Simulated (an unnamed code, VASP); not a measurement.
# Te2Mo in two plane-wave programs, part 2 of 2

Aim: how closely do two programs agree when they are given the same cell, functional and k mesh? The cell is taken from a series of VASP runs on this material, whose earlier steps may have relaxed, scaled or displaced it; both programs get it as it stands.

VASP 6.6.1 and the unnamed code.

So far: The starting structure; VASP: relaxation of cell and atoms, PBEsol.

### 3. The unnamed code: relaxation of cell and atoms, PBEsol

Level of this step: the unnamed code beside VASP: Kohn-Sham DFT, plane waves, PBEsol (unnamed code).

The unnamed code runs on its default PAW (the set named soft_2) files.

The same cell, functional, mesh and smearing now go to the unnamed code, which takes its cutoff from its data sets.

File input.yaml:

```yaml
crystal:
  lattice:
    - [3.4946495174, 0.0, 0.0]
    - [-1.7473247587, 3.0264552594, 0.0]
    - [0.0, 0.0, 13.995505959]
  atoms:
    - { symbol: Te, position: [0.6666666667, 0.3333333333, 0.3791324359] }
    - { symbol: Te, position: [0.3333333333, 0.6666666667, 0.8791324359] }
    - { symbol: Te, position: [0.6666666667, 0.3333333333, 0.1208675641] }
    - { symbol: Te, position: [0.3333333333, 0.6666666667, 0.6208675641] }
    - { symbol: Mo, position: [0.6666666667, 0.3333333333, 0.75] }
    - { symbol: Mo, position: [0.3333333333, 0.6666666667, 0.25] }
hamiltonian:
  xc: pbesol
  pseudopotentials: { kind: paw }
kpoints:
  mp_grid: { grid: [8, 8, 2] }
scf:
  occupations: { method: gaussian, width: 0.03 }
relax:
  f_tol: 0.01
  max_steps: 60
  cell: { stress_tol: 0.05 }
output:
  forces: true
  stress: true
```

The run is started by

```
$ dft run input.yaml --threads 4 --pin off --max-ram 9216MiB --backend cpu --events-out ev --progress --plain --runs-dir out
```

Numbers of over 12 decimals in the logs are rounded to 6 here.

The log of the run:

```text
Engine: dft, aarch64-unknown-linux-gnu
Pseudopotentials: kind: paw
Pseudopotential: Te, paw, valence charge 16, recommended cutoff 420 eV (normal), Te.paw
Pseudopotential: Mo, paw, valence charge 14, recommended cutoff 420 eV (normal), Mo.paw
Functional definition: PBEsol
  exchange = pbesol_x
  correlation = pbesol_c
Crystal: 6 atoms, lattice volume = 148.022 Å³
Basis set: ecut = 420 eV, 2849 PW (Γ), exchange–correlation on 48×48×192 points (8 copies of the dense FFT grid, shifted against one another)
Bands: 56, of which v1, the nominal top of the filled ones, is band 46 counted from 1 (45 counted from 0)
Symmetry: 24 space group operations
Space group: P63/mmc (ITA 194), of the structure as read, at distance tolerance 5.3e-5 Å
k-points: 20 of 128
Non-local potential: Te, projectors of the file, l = 0: 2, l = 1: 2, l = 2: 2, l = 3: 2
Non-local potential: Mo, projectors of the file, l = 0: 3, l = 1: 2, l = 2: 2, l = 3: 1
PAW form: soft (Blöchl's): semilocal exchange-correlation on the pseudo side does not see the compensation charge
PAW frozen core: Te, regenerated for the run's functional, and the local potential with it (the file was generated under x = pbe(κ = 0.804, μ = 0.219515), c = pbe(β = 0.066725))
PAW frozen core: Mo, regenerated for the run's functional, and the local potential with it (the file was generated under x = pbe(κ = 0.804, μ = 0.219515), c = pbe(β = 0.066725))
PAW one-centre angular grid: Te, 590 points (default); XC on 64 Gauss nodes
PAW one-centre angular grid: Mo, 590 points (default); XC on 64 Gauss nodes
Initial density: superposition of atomic densities (neutral atoms: chi_scale 0, normalization atom), corrected by the library's trained network
Initial wavefunctions: pseudopotential atomic-orbital guess
Functional: x = pbesol(κ = 0.804, μ = 0.123457), c = pbesol(β = 0.046)
SCF iter   1: F=—  HF=-37402.713822 eV  |F-HF|=—  |Δ(HF+E_count)|=         —  Δρ=5.56e-3  dr2=3.68e-2  ethr=1.77e-3  ⟨swp⟩=7.8  Hψ=4392  notcnv=0  defer=1
preconditioner: auto → Resta (q_TF=auto, 2.520 Å⁻¹)  ε∞=6.9  [insulator: Δε(μ)=0.809 eV  Ē_g=7.552 eV  σ=0.030 eV  W_gap=1.00  n_scr=52 (ndim 8)  ℏωp=18.3 eV  f_vac=0.020  D(μ)=0.00/eV (n_scr^D=0)  ε∞_Penn≈6.9]
SCF iter   2: F=—  HF=-37402.714541 eV  |F-HF|=—  |Δ(HF+E_count)|=   7.19e-4  Δρ=2.90e-3  dr2=1.15e-2  ethr=4.00e-5  ⟨swp⟩=2.4  Hψ=1817  notcnv=0  defer=55
SCF iter   3: F=—  HF=-37402.714970 eV  |F-HF|=—  |Δ(HF+E_count)|=   4.29e-4  Δρ=1.73e-3  dr2=2.04e-3  ethr=1.25e-5  ⟨swp⟩=2.0  Hψ=1280  notcnv=0  defer=55
SCF iter   4: F=—  HF=-37402.715743 eV  |F-HF|=—  |Δ(HF+E_count)|=   7.72e-4  Δρ=7.68e-4  dr2=4.15e-4  ethr=2.22e-6  ⟨swp⟩=1.6  Hψ=1116  notcnv=0  defer=55
SCF iter   5: F=—  HF=-37402.715944 eV  |F-HF|=—  |Δ(HF+E_count)|=   2.01e-4  Δρ=1.70e-4  dr2=4.26e-5  ethr=4.51e-7  ⟨swp⟩=2.3  Hψ=1574  notcnv=0  defer=55
SCF iter   6: F=—  HF=-37402.715986 eV  |F-HF|=—  |Δ(HF+E_count)|=   4.22e-5  Δρ=2.76e-5  dr2=1.17e-6  ethr=4.63e-8  ⟨swp⟩=2.0  Hψ=1395  notcnv=0  defer=55
SCF iter   7: F=—  HF=-37402.715987 eV  |F-HF|=—  |Δ(HF+E_count)|=   6.49e-7  Δρ=8.13e-6  dr2=1.64e-7  ethr=1.27e-9  ⟨swp⟩=2.1  Hψ=1487  notcnv=0  defer=55
SCF iter   8: F=-37402.715987 eV  HF=-37402.715987 eV  |F-HF|=1.96e-10  |Δ(HF+E_count)|=   3.16e-8  Δρ=1.21e-6  dr2=2.44e-9  ethr=1.09e-10  ⟨swp⟩=4.2  Hψ=3399  notcnv=0
SCF 1 converged in 8 iterations: F = -37402.715987 eV  dr2 = 2.44e-9
  greatest PAW one-centre occupation: 0.999 electrons in one spin orbital (limit 2), on the Mo atom at site 5 (counted from 0), in its partial waves of l = 0
relax step   1: F+E_penalty+E_count = -37402.71598669 eV  Δ(F+E_penalty+E_count) = +0.000e0 eV  max|allowed force component| = 3.354e-2 eV/Å  Δτ_max = 0.0000 Å  P = -0.138 GPa  Ω = 148.022 Å³  (8 SCF iters, dr2 threshold 1.00e-7 eV, accepted)
[...]
relax step   2: F+E_penalty+E_count = -37402.71457932 eV  Δ(F+E_penalty+E_count) = +1.407e-3 eV  max|allowed force component| = 1.016e-1 eV/Å  Δτ_max = 0.0127 Å  P = +0.350 GPa  Ω = 148.404 Å³  energy of the carried Pulay correction = -7.343e-5 eV  (6 SCF iters, dr2 threshold 1.07e-7 eV, rejected (line search))
[...]
relax step   3: F+E_penalty+E_count = -37402.71614712 eV  Δ(F+E_penalty+E_count) = -1.604e-4 eV  max|allowed force component| = 8.554e-5 eV/Å  Δτ_max = 0.0037 Å  P = +0.007 GPa  Ω = 148.107 Å³  energy of the carried Pulay correction = -1.636e-5 eV  (8 SCF iters, accepted)
[...]
relax step   4: F+E_penalty+E_count = -37402.71617852 eV  Δ(F+E_penalty+E_count) = -3.140e-5 eV  max|allowed force component| = 8.383e-5 eV/Å  Δτ_max = 0.0000 Å  P = +0.007 GPa  Ω = 148.107 Å³  stress off target by 7.31e-3 GPa  SCF on the basis re-selected at this cell (its energy is not comparable with the rows above)  (5 SCF iters)
basis re-selected at this cell: Δ(F+E_penalty+E_count) = -3.140e-5 eV, ΔP = -0.000 GPa vs the last step (what re-selecting the basis moved, of the pressure what is left beyond the Pulay correction that the steps carried, after the strain that the cell walked since its last selection, with what the two solves' SCF thresholds leave and, on support functions, any second-order correction that the steps lacked; it is no m [...]
SCF converged after 5 iterations
Free energy (F): -37402.716179 eV
Harris-Foulkes:  -37402.716179 eV  (|F-HF|=7.28e-12)
Internal energy: -37402.716179 eV  (E = F + TS)
E sigma→0 (E₀):  -37402.716179 eV
Fermi energy:    12.888365 eV
--- Per-component energies (eV) ---
  E_band       = -1136.793098
  E_kinetic    = 1611.970301
  E_local      = -7381.932306  (includes V_loc(G=0)·N_el)
  E_nonlocal   = -939.183129
  E_hartree    = 4131.933784
  E_xc         = -861.024670
  E_vxc        = -877.310042  (∫ρ·V_xc dr)
  E_paw        = -24628.686881  (= ΣΔE_a)
  E_vpaw       = -1814.204840  (= ΣTr[D̂ρ^β])
  E_aug_tail   = -0.000629  (compensation charges beyond the density's cutoff)
  E_ewald      = -9337.710508
  E_core_change = 1.917859  (= ΣΔE_core)
  E_smearing   = -0.000000  (= −TS)
  E_closure    = -0.000000  (closes the sum)
  Σ components = -37402.716179   (vs F -37402.716179, Δ=0.00e0)
--- Forces (eV/Å), atoms counted from 1 ---
  atom   1  Te     0.00000000    -0.00000000     0.00008383
  atom   2  Te     0.00000000     0.00000000     0.00008383
  atom   3  Te     0.00000000    -0.00000000    -0.00008383
  atom   4  Te     0.00000000     0.00000000    -0.00008383
  atom   5  Mo     0.00000000    -0.00000000     0.00000000
  atom   6  Mo     0.00000000     0.00000000     0.00000000
  max |Σ_I F_I| component: 9.25e-18 eV/Å
--- Stress (GPa, compression-positive) ---
        0.007313       0.000000       0.000000
        0.000000       0.007313       0.000000
        0.000000       0.000000       0.007266
  P = ⅓ Tr σ = 0.0073 GPa (0.073 kbar)
--- Relaxed structure (3 steps of the walk, 2 accepted, 1 SCFs on fresh bases) ---
  F+E_penalty+E_count = -37402.71617852 eV   max|allowed force component| = 8.383e-5 eV/Å   (the final SCF, on the basis selected at the relaxed cell)
  cell:  # Å, volume = 148.1071 Å³
    - [3.494096, 0.0, 0.0]
    - [-1.747048, 3.025976, 0.0]
    - [0.0, 0.0, 14.007976]
  atoms:
    - { symbol: Te, position: [0.666667, 0.333333, 0.378871] }
    - { symbol: Te, position: [0.333333, 0.666667, 0.878871] }
    - { symbol: Te, position: [0.666667, 0.333333, 0.121129] }
    - { symbol: Te, position: [0.333333, 0.666667, 0.621129] }
    - { symbol: Mo, position: [0.666667, 0.333333, 0.75] }
    - { symbol: Mo, position: [0.333333, 0.666667, 0.25] }
```

The job ended after 8.1 s (4 threads of Arm Neoverse V1, shared host; peak memory 0.58 GiB; 30 s of CPU time).

### 4. Differences

Known differences besides the potentials themselves: both relaxations stop at a tolerance, which leaves soft axes loose, and VASP keeps its plane-wave basis; the data sets hold 92 valence electrons in the unnamed code (default PAW (the set named soft_2) files) and 52 in VASP; the cutoff is 420 eV in the unnamed code and 450 eV in VASP; the unnamed code makes its cores anew for this functional, VASP keeps those of its PBE data sets; VASP leaves aspherical gradient terms in its spheres out (LASPH is not set), the unnamed code keeps them; the unnamed code adds a Pulay correction to the stress that steers its cell, VASP none. Total energies have different zeros and are not compared.

Both answers:

```csv
quantity,unnamed code,VASP,difference
volume (Å³),148.11,147.99,+0.08 %
"edge a after relaxation, in the typed setting (Å)",3.494,3.494,-0.01 %
"edge c after relaxation, in the typed setting (Å)",14.008,13.995,+0.09 %
```

The walks stopped with 0.01 GPa left in the unnamed code and 0.00 GPa in VASP; each walk ends within a tolerance, so the volume difference is uncertain by about these residues over the bulk modulus, most in soft cells.

### 5. What came out

```json
{
 "difference in edge c after relaxation, in the typed setting (relaxation of cell and atoms, PBEsol)": "0.094 %"
}
```

The difference in edge c after relaxation, in the typed setting is 0.094 % (relaxation of cell and atoms, PBEsol), within the 1.2 % picked in this series as the mark of a large difference, as far as the stopping tolerances let one tell. How closely two codes agree says nothing of how well the functional describes the real material.

[Lines on the potential files, build, host, timing and source positions are cut from VASP's logs without a mark.]

[Logs are printed without paths, hosts, clocks, repeated set-up lines and the standing remarks that a program may print on its own settings, such as how far it seeks lower states.]

[Hosts, paths, dates, database ids (printed as entryN), source tags and the programs' standing remarks are cut or masked in the printed files.]
